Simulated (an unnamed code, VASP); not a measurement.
# Cross-check of Si3Ru4 (Pnma) between VASP and the unnamed code, part 2 of 3

Wanted: the spread between two codes on one cell, functional and k mesh. Of the first pair: The structure shown is the start of the unnamed-code relaxation below; VASP solves that cell, so the two are compared at the walk's first step.

VASP 6.6.1 and the unnamed code.

So far: Set-up; the unnamed code: relaxation, PBEsol.

### 3. VASP: single point, PBEsol, start cell, pair 1

Level of this step: PBEsol; plane waves and PAW (Si, Ru_pv) (VASP).

The same cell, functional, mesh and smearing now go to VASP, with its own data sets.

Lines of VASP's logs that name or quote its potential files are left out.

The input, INCAR:

```
SYSTEM = Si3Ru4
PREC = Accurate
ENCUT = 400
EDIFF = 1E-06
NELM = 120
ISMEAR = -1
SIGMA = 0.05
LREAL = .FALSE.
ALGO = Normal
GGA = PS
NBANDS = 160
LASPH = .TRUE.
LORBIT = 11
LWAVE = .FALSE.
LCHARG = .FALSE.
ISIF = 2
GGA_COMPAT = .FALSE.
KPAR = 4
```

The input, POSCAR:

```
Si3Ru4
1.0
    5.1835340000      0.0000000000      0.0000000000
    0.0000000000      4.0132980000      0.0000000000
    0.0000000000      0.0000000000     17.1344300000
Si Ru
12 16
Direct
    0.4948265025      0.7500001246      0.1034598612
    0.5051734975      0.2500001246      0.8965401388
    0.9948265025      0.7500001246      0.3965401388
    0.0051734975      0.2500001246      0.6034598612
    0.3491477050      0.7500001246      0.5336855530
    0.6508522950      0.2500001246      0.4663144470
    0.8491477050      0.7500001246      0.9663144470
    0.1508522950      0.2500001246      0.0336855530
    0.1237811887      0.7500001246      0.8102827173
    0.8762188113      0.2500001246      0.1897172827
    0.6237811887      0.7500001246      0.6897172827
    0.3762188113      0.2500001246      0.3102827173
    0.1539828329      0.7500001246      0.2641476110
    0.8460171671      0.2500001246      0.7358523890
    0.6539828329      0.7500001246      0.2358523890
    0.3460171671      0.2500001246      0.7641476110
    0.4909912812      0.7500001246      0.3932561515
    0.5090087188      0.2500001246      0.6067438485
    0.9909912812      0.7500001246      0.1067438485
    0.0090087188      0.2500001246      0.8932561515
    0.3265750741      0.7500001246      0.9703788804
    0.6734249259      0.2500001246      0.0296211196
    0.8265750741      0.7500001246      0.5296211196
    0.1734249259      0.2500001246      0.4703788804
    0.1588460691      0.7500001246      0.6640680198
    0.8411539309      0.2500001246      0.3359319802
    0.6588460691      0.7500001246      0.8359319802
    0.3411539309      0.2500001246      0.1640680198
```

The input, KPOINTS:

```
Automatic mesh
0
Gamma
8 10 3
0 0 0
```

PAW data sets: Si and Ru_pv (PBE family, release 64).

The run is started by

```bash
> mpirun -np 4 vasp_std
```

Numbers of over 12 decimals in the logs are rounded to 6 here.

What it wrote:

```text
[banner, memory and clock lines left out]
running    4 mpi-ranks, on    1 nodes
 distrk:  each k-point on    1 cores,    4 groups
 distr:  one band on    1 cores,    1 groups

 POSCAR found type information on POSCAR SiRu
 POSCAR found :  2 types and      28 ions
|                                                                             |
|               ----> ADVICE to this user running VASP <----                  |
|                                                                             |
|     You have a (more or less) 'large supercell' and for larger cells it     |
|     might be more efficient to use real-space projection operators.         |
|     Therefore, try LREAL= Auto in the INCAR file.                           |
|     Mind: For very accurate calculation, you might also keep the            |
|     reciprocal projection scheme (i.e. LREAL=.FALSE.).                      |
|                                                                             |

|                                                                             |
|               ----> ADVICE to this user running VASP <----                  |
|                                                                             |
|     You enforced a specific xc type in the INCAR file but a different       |
|     [... a line on the potential file left out ...]
|     I HOPE YOU KNOW WHAT YOU ARE DOING!                                     |
|                                                                             |

 LDA part: xc-table for (Slater+PW92), standard interpolation
 POSCAR, INCAR and KPOINTS ok, starting setup
 FFT: planning ... GRIDC
 FFT: planning ... GRID_SOFT
 FFT: planning ... GRID
 WAVECAR not read
 entering main loop
       N       E                     dE             d eps       ncg     rms          rms(c)
DAV:   1     0.276003070064E+04    0.27600E+04   -0.13344E+05 21048   0.145E+03
DAV:   2    -0.840141528851E+02   -0.28440E+04   -0.27396E+04 20200   0.478E+02
DAV:   3    -0.256699294318E+03   -0.17269E+03   -0.16524E+03 23992   0.105E+02
DAV:   4    -0.261792556966E+03   -0.50933E+01   -0.50412E+01 22384   0.160E+01
DAV:   5    -0.261896258990E+03   -0.10370E+00   -0.10355E+00 23504   0.237E+00    0.671E+01
DAV:   6    -0.250347887222E+03    0.11548E+02   -0.97973E+01 21368   0.293E+01    0.147E+01
DAV:   7    -0.250033904943E+03    0.31398E+00   -0.18420E+01 21280   0.172E+01    0.160E+01
DAV:   8    -0.249131896438E+03    0.90201E+00   -0.94466E+00 22112   0.136E+01    0.105E+01
DAV:   9    -0.248441354464E+03    0.69054E+00   -0.20820E+00 22168   0.666E+00    0.236E+00
DAV:  10    -0.248408328111E+03    0.33026E-01   -0.35774E-01 22352   0.323E+00    0.143E+00
DAV:  11    -0.248395006896E+03    0.13321E-01   -0.59008E-02 22288   0.156E+00    0.775E-01
DAV:  12    -0.248397739470E+03   -0.27326E-02   -0.15773E-02 22576   0.744E-01    0.456E-01
DAV:  13    -0.248395420894E+03    0.23186E-02   -0.13811E-02 22840   0.808E-01    0.175E-01
DAV:  14    -0.248395003975E+03    0.41692E-03   -0.18369E-03 22352   0.241E-01    0.550E-02
DAV:  15    -0.248395003319E+03    0.65521E-06   -0.14648E-04 21568   0.402E-02    0.435E-02
DAV:  16    -0.248394997917E+03    0.54029E-05   -0.16140E-05 18936   0.199E-02    0.197E-02
DAV:  17    -0.248394993640E+03    0.42764E-05   -0.98664E-06 20080   0.177E-02    0.592E-03
DAV:  18    -0.248394993561E+03    0.79544E-07   -0.57050E-07 10824   0.301E-03
   1 F= -.24839499E+03 E0= -.24834367E+03  d E =-.102654E+00
```

Hardware: 4 MPI ranks of AMD EPYC 7R43 (Zen 3), shared host.

From OUTCAR (step 3):

```text
ion  position               nearest neighbor table
   1  0.495  0.750  0.103-  28 2.40  28 2.40  15 2.41  21 2.44  22 2.55  22 2.55  19 2.57  19 2.61
                             8 2.94   8 2.94   7 2.98
   2  0.505  0.250  0.897-  27 2.40  27 2.40  16 2.41  22 2.44  21 2.55  21 2.55  20 2.57  20 2.61
                             7 2.94   7 2.94   8 2.98
   3  0.995  0.750  0.397-  26 2.40  26 2.40  13 2.41  23 2.44  24 2.55  24 2.55  17 2.57  17 2.61
                             6 2.94   6 2.94   5 2.98
   4  0.005  0.250  0.603-  25 2.40  25 2.40  14 2.41  24 2.44  23 2.55  23 2.55  18 2.57  18 2.61
                             5 2.94   5 2.94   6 2.98
   5  0.349  0.750  0.534-  25 2.44  24 2.46  24 2.46  23 2.48  18 2.51  18 2.51  17 2.52  23 2.71
                             6 2.79   6 2.79   4 2.94   4 2.94   3 2.98  11 3.03
   6  0.651  0.250  0.466-  26 2.44  23 2.46  23 2.46  24 2.48  17 2.51  17 2.51  18 2.52  24 2.71
                             5 2.79   5 2.79   3 2.94   3 2.94   4 2.98  12 3.03
   7  0.849  0.750  0.966-  27 2.44  22 2.46  22 2.46  21 2.48  20 2.51  20 2.51  19 2.52  21 2.71
                             8 2.79   8 2.79   2 2.94   2 2.94   1 2.98   9 3.03
   8  0.151  0.250  0.034-  28 2.44  21 2.46  21 2.46  22 2.48  19 2.51  19 2.51  20 2.52  22 2.71
                             7 2.79   7 2.79   1 2.94   1 2.94   2 2.98  10 3.03
   9  0.124  0.750  0.810-  16 2.45  16 2.45  27 2.45  25 2.51  20 2.53  20 2.53  14 2.78  14 2.78
                            27 2.81  21 2.94   7 3.03
  10  0.876  0.250  0.190-  15 2.45  15 2.45  28 2.45  26 2.51  19 2.53  19 2.53  13 2.78  13 2.78
                            28 2.81  22 2.94   8 3.03
  11  0.624  0.750  0.690-  14 2.45  14 2.45  25 2.45  27 2.51  18 2.53  18 2.53  16 2.78  16 2.78
                            25 2.81  23 2.94   5 3.03
  12  0.376  0.250  0.310-  13 2.45  13 2.45  26 2.45  28 2.51  17 2.53  17 2.53  15 2.78  15 2.78
                            26 2.81  24 2.94   6 3.03
  13  0.154  0.750  0.264-   3 2.41  12 2.45  12 2.45  15 2.64  15 2.64  10 2.78  10 2.78  28 2.81
                            28 2.81  17 2.82  19 2.83  26 2.86  26 2.86
  14  0.846  0.250  0.736-   4 2.41  11 2.45  11 2.45  16 2.64  16 2.64   9 2.78   9 2.78  27 2.81
                            27 2.81  18 2.82  20 2.83  25 2.86  25 2.86
  15  0.654  0.750  0.236-   1 2.41  10 2.45  10 2.45  13 2.64  13 2.64  12 2.78  12 2.78  26 2.81
                            26 2.81  19 2.82  17 2.83  28 2.86  28 2.86
  16  0.346  0.250  0.764-   2 2.41   9 2.45   9 2.45  14 2.64  14 2.64  11 2.78  11 2.78  25 2.81
                            25 2.81  20 2.82  18 2.83  27 2.86  27 2.86
  17  0.491  0.750  0.393-   6 2.51   6 2.51   5 2.52  12 2.53  12 2.53   3 2.57   3 2.61  13 2.82
                            15 2.83  26 2.88  26 2.88  24 2.91  24 2.91  23 2.91
  18  0.509  0.250  0.607-   5 2.51   5 2.51   6 2.52  11 2.53  11 2.53   4 2.57   4 2.61  14 2.82
                            16 2.83  25 2.88  25 2.88  23 2.91  23 2.91  24 2.91
  19  0.991  0.750  0.107-   8 2.51   8 2.51   7 2.52  10 2.53  10 2.53   1 2.57   1 2.61  15 2.82
                            13 2.83  28 2.88  28 2.88  22 2.91  22 2.91  21 2.91
  20  0.009  0.250  0.893-   7 2.51   7 2.51   8 2.52   9 2.53   9 2.53   2 2.57   2 2.61  16 2.82
                            14 2.83  27 2.88  27 2.88  21 2.91  21 2.91  22 2.91
  21  0.327  0.750  0.970-   1 2.44   8 2.46   8 2.46   7 2.48   2 2.55   2 2.55   7 2.71  27 2.88
                            22 2.88  22 2.88  20 2.91  20 2.91  19 2.91   9 2.94
  22  0.673  0.250  0.030-   2 2.44   7 2.46   7 2.46   8 2.48   1 2.55   1 2.55   8 2.71  28 2.88
                            21 2.88  21 2.88  19 2.91  19 2.91  20 2.91  10 2.94
  23  0.827  0.750  0.530-   3 2.44   6 2.46   6 2.46   5 2.48   4 2.55   4 2.55   5 2.71  25 2.88
                            24 2.88  24 2.88  18 2.91  18 2.91  17 2.91  11 2.94
  24  0.173  0.250  0.470-   4 2.44   5 2.46   5 2.46   6 2.48   3 2.55   3 2.55   6 2.71  26 2.88
                            23 2.88  23 2.88  17 2.91  17 2.91  18 2.91  12 2.94
  25  0.159  0.750  0.664-   4 2.40   4 2.40   5 2.44  11 2.45   9 2.51  11 2.81  16 2.81  16 2.81
                            14 2.86  14 2.86  23 2.88  18 2.88  18 2.88
  26  0.841  0.250  0.336-   3 2.40   3 2.40   6 2.44  12 2.45  10 2.51  12 2.81  15 2.81  15 2.81
                            13 2.86  13 2.86  24 2.88  17 2.88  17 2.88
  27  0.659  0.750  0.836-   2 2.40   2 2.40   7 2.44   9 2.45  11 2.51   9 2.81  14 2.81  14 2.81
                            16 2.86  16 2.86  21 2.88  20 2.88  20 2.88
  28  0.341  0.250  0.164-   1 2.40   1 2.40   8 2.44  10 2.45  12 2.51  10 2.81  13 2.81  13 2.81
                            15 2.86  15 2.86  22 2.88  19 2.88  19 2.88

  LATTYP: Found a simple orthorhombic cell.
 ALAT       =     4.0132980000
 B/A-ratio  =     1.2915896103
 C/A-ratio  =     4.2694138337

[...]
0.00000000  0.50000000  0.00000000       0.004
   0.12500000  0.50000000  0.00000000       0.008
   0.25000000  0.50000000  0.00000000       0.008
   0.37500000  0.50000000  0.00000000       0.008
   0.50000000  0.50000000  0.00000000       0.004
   0.00000000  0.00000000  0.33333333       0.008
   0.12500000  0.00000000  0.33333333       0.017
   0.25000000  0.00000000  0.33333333       0.017
   0.37500000  0.00000000  0.33333333       0.017
   0.50000000  0.00000000  0.33333333       0.008
   0.00000000  0.10000000  0.33333333       0.017
   0.12500000  0.10000000  0.33333333       0.033
   0.25000000  0.10000000  0.33333333       0.033
   0.37500000  0.10000000  0.33333333       0.033
   0.50000000  0.10000000  0.33333333       0.017
   0.00000000  0.20000000  0.33333333       0.017
   0.12500000  0.20000000  0.33333333       0.033
   0.25000000  0.20000000  0.33333333       0.033
   0.37500000  0.20000000  0.33333333       0.033
   0.50000000  0.20000000  0.33333333       0.017
   0.00000000  0.30000000  0.33333333       0.017
   0.12500000  0.30000000  0.33333333       0.033
   0.25000000  0.30000000  0.33333333       0.033
   0.37500000  0.30000000  0.33333333       0.033
   0.50000000  0.30000000  0.33333333       0.017
   0.00000000  0.40000000  0.33333333       0.017
   0.12500000  0.40000000  0.33333333       0.033
   0.25000000  0.40000000  0.33333333       0.033
   0.37500000  0.40000000  0.33333333       0.033
   0.50000000  0.40000000  0.33333333       0.017
   0.00000000  0.50000000  0.33333333       0.008
   0.12500000  0.50000000  0.33333333       0.017
   0.25000000  0.50000000  0.33333333       0.017
   0.37500000  0.50000000  0.33333333       0.017
   0.50000000  0.50000000  0.33333333       0.008

 average (electrostatic) potential at core
       1 -76.5599       2 -76.5599       3 -76.5599       4 -76.5599       5 -76.9186
       6 -76.9186       7 -76.9186       8 -76.9186       9 -76.6952      10 -76.6952
      11 -76.6952      12 -76.6952      13 -66.7269      14 -66.7269      15 -66.7269
      16 -66.7269      17 -66.7543      18 -66.7543      19 -66.7543      20 -66.7543
      21 -66.6850      22 -66.6850      23 -66.6850      24 -66.6850      25 -66.6378
      26 -66.6378      27 -66.6378      28 -66.6378

 E-fermi :  12.5775

 k-point     1 :       0.0000    0.0000    0.0000
  band No.  band energies     occupation
    ...
    132      12.1498      1.99962
    133      12.1636      1.99949
    134      12.2020      1.99891
    135      12.4665      1.80429
    136      12.5097      1.59068
    137      12.6751      0.24893
    138      12.8647      0.00638
    139      13.1387      0.00003
    140      13.3553      0.00000
    141      13.4233      0.00000
    ...

 k-point     2 :       0.1250    0.0000    0.0000
  band No.  band energies     occupation
    ...
    132      12.2025      1.99890
    133      12.3664      1.97112
    134      12.3768      1.96452
    135      12.4392      1.88179
    136      12.5113      1.57981
    137      12.6800      0.22808
    138      13.1671      0.00002
    139      13.3077      0.00000
    140      13.4908      0.00000
    141      13.6030      0.00000
    ...

 k-point     3 :       0.2500    0.0000    0.0000
  band No.  band energies     occupation
    ...
    131      12.2020      1.99891
    132      12.3353      1.98439
    133      12.5550      1.22176
    134      12.5551      1.22038
    135      12.5983      0.79568
    136      12.7159      0.11831
    137      12.8580      0.00730
    138      13.2415      0.00000
    139      13.3638      0.00000
    140      13.5622      0.00000
    ...

  Total       -6.8798768     -6.0084474     -5.9831298      0.0000000      0.0000000      0.0000000
  in kB      -30.9238971    -27.0069674    -26.8931691      0.0000000      0.0000000      0.0000000
  external PRESSURE =     -28.2746779 kB  Pullay stress =       0.0000000 kB

  energy-cutoff  :      400.00
  volume of cell :      356.45
      direct lattice vectors                 reciprocal lattice vectors
     5.183534000  0.000000000  0.000000000     0.192918576  0.000000000  0.000000000
     0.000000000  4.013298000  0.000000000     0.000000000  0.249171629  0.000000000
     0.000000000  0.000000000 17.134430000     0.000000000  0.000000000  0.058362023

 POSITION                                       TOTAL-FORCE (eV/Angst)
 -----------------------------------------------------------------------------------
      2.56495      3.00997      1.77273         0.047616      0.000000      0.016817
      2.61858      1.00333     15.36170        -0.047616      0.000000     -0.016817
      5.15672      3.00997      6.79449         0.047616      0.000000     -0.016817
      0.02682      1.00333     10.33994        -0.047616      0.000000      0.016817
      1.80982      3.00997      9.14440        -0.026605      0.000000      0.039568
      3.37372      1.00333      7.99003         0.026605      0.000000     -0.039568
      4.40159      3.00997     16.55725        -0.026605      0.000000     -0.039568
      0.78195      1.00333      0.57718         0.026605      0.000000      0.039568
      0.64162      3.00997     13.88373         0.019819      0.000000     -0.034196
      4.54191      1.00333      3.25070        -0.019819      0.000000      0.034196
      3.23339      3.00997     11.81791         0.019819      0.000000      0.034196
      1.95014      1.00333      5.31652        -0.019819      0.000000     -0.034196
      0.79818      3.00997      4.52602         0.013259      0.000000     -0.013186
      4.38536      1.00333     12.60841        -0.013259      0.000000      0.013186
      3.38994      3.00997      4.04120         0.013259     -0.000000      0.013186
      1.79359      1.00333     13.09323        -0.013259     -0.000000     -0.013186
      2.54507      3.00997      6.73822         0.001495      0.000000     -0.071023
      2.63846      1.00333     10.39621        -0.001495      0.000000      0.071023
      5.13684      3.00997      1.82900         0.001495     -0.000000      0.071023
      0.04670      1.00333     15.30543        -0.001495     -0.000000     -0.071023
      1.69281      3.00997     16.62689         0.018985      0.000000     -0.019633
      3.49072      1.00333      0.50754        -0.018985     -0.000000      0.019633
      4.28458      3.00997      9.07476         0.018985      0.000000      0.019633
      0.89895      1.00333      8.05967        -0.018985      0.000000     -0.019633
      0.82338      3.00997     11.37843         0.036699      0.000000      0.059060
      4.36015      1.00333      5.75600        -0.036699      0.000000     -0.059060
      3.41515      3.00997     14.32322         0.036699      0.000000     -0.059060
      1.76838      1.00333      2.81121        -0.036699      0.000000      0.059060
 -----------------------------------------------------------------------------------
    total drift:                               -0.002073     -0.003841     -0.000005

  FREE ENERGIE OF THE ION-ELECTRON SYSTEM (eV)
  ---------------------------------------------------
  free  energy   TOTEN  =      -248.3949935606 eV

  energy  without entropy=     -248.2923393115  energy(sigma->0) =     -248.34366644

 total charge
# of ion       s       p       d       tot
------------------------------------------
    1        0.726   0.891   0.000   1.617
    2        0.726   0.891   0.000   1.617
    3        0.726   0.891   0.000   1.617
    4        0.726   0.891   0.000   1.617
    5        0.708   0.873   0.000   1.581
    6        0.708   0.873   0.000   1.581
    7        0.708   0.873   0.000   1.581
    8        0.708   0.873   0.000   1.581
    9        0.724   0.845   0.000   1.568
   10        0.724   0.845   0.000   1.568
   11        0.724   0.845   0.000   1.568
   12        0.724   0.845   0.000   1.568
   13        0.342   6.301   6.133  12.777
   14        0.342   6.301   6.133  12.777
   15        0.342   6.301   6.133  12.777
   16        0.342   6.301   6.133  12.777
   17        0.330   6.300   6.193  12.824
   18        0.330   6.300   6.193  12.824
   19        0.330   6.300   6.193  12.824
   20        0.330   6.300   6.193  12.824
   21        0.338   6.298   6.256  12.893
   22        0.338   6.298   6.256  12.893
   23        0.338   6.298   6.256  12.893
   24        0.338   6.298   6.256  12.893
   25        0.354   6.309   6.218  12.881
   26        0.354   6.309   6.218  12.881
   27        0.354   6.309   6.218  12.881
   28        0.354   6.309   6.218  12.881
--------------------------------------------------
tot         14.091 111.270  99.202 224.563

[... 3 further parts left out ...]
```

The run ends at a pressure of -2.83 GPa, with forces up to 0.071 eV/Å.

### 4. Comparison

Known differences besides the potentials themselves: the data sets hold 304 valence electrons in the unnamed code (on its PAW soft_1 files) and 272 in VASP; the cutoff is 420 eV in the unnamed code and 400 eV in VASP; the unnamed code makes its cores anew for this functional, VASP keeps those of its PBE data sets. Total energies have different zeros and are not compared.

Forces on 10 of the 28 atoms, those with the largest forces and the largest differences (eV/Å; atoms numbered as in POSCAR):

| atom | unnamed code x, y, z | VASP x, y, z |
| --- | --- | --- |
| Ru17 | 0.003, 0.000, -0.064 | 0.001, 0.000, -0.071 |
| Ru18 | -0.003, 0.000, 0.064 | -0.001, 0.000, 0.071 |
| Ru19 | 0.003, 0.000, 0.064 | 0.001, 0.000, 0.071 |
| Ru20 | -0.003, 0.000, -0.064 | -0.001, 0.000, -0.071 |
| Ru21 | 0.010, 0.000, -0.004 | 0.019, 0.000, -0.020 |
| Ru22 | -0.010, 0.000, 0.004 | -0.019, 0.000, 0.020 |
| Ru23 | 0.010, 0.000, 0.004 | 0.019, 0.000, 0.020 |
| Ru25 | 0.040, 0.000, 0.043 | 0.037, 0.000, 0.059 |
| Ru26 | -0.040, 0.000, -0.043 | -0.037, 0.000, -0.059 |
| Ru27 | 0.040, 0.000, -0.043 | 0.037, 0.000, -0.059 |

The forces differ by 7.2 meV/Å r.m.s., which is 24.9 % of the r.m.s. force of 0.029 eV/Å (both taken over all components).

### 5. The unnamed code: relaxation, PBEsol

This run makes the geometry at which the two programs are then compared. The cell compared in this pair holds 352.93 Å³, against 356.45 Å³ for the pair before.

The structure compared here is the end of the unnamed-code relaxation.

This is the run of step 2 again, met here at its other cell.

[end of part 2 of 3]

[Lines on the potential files, build, host, timing and source positions are cut from VASP's logs without a mark.]

[Logs are printed without paths, hosts, clocks, repeated set-up lines and the standing remarks that a program may print on its own settings, such as how far it seeks lower states.]

[Hosts, paths, dates, database ids (printed as entryN), source tags and the programs' standing remarks are cut or masked in the printed files.]

[VASP runs that did not converge can be left out without a line of their own.]
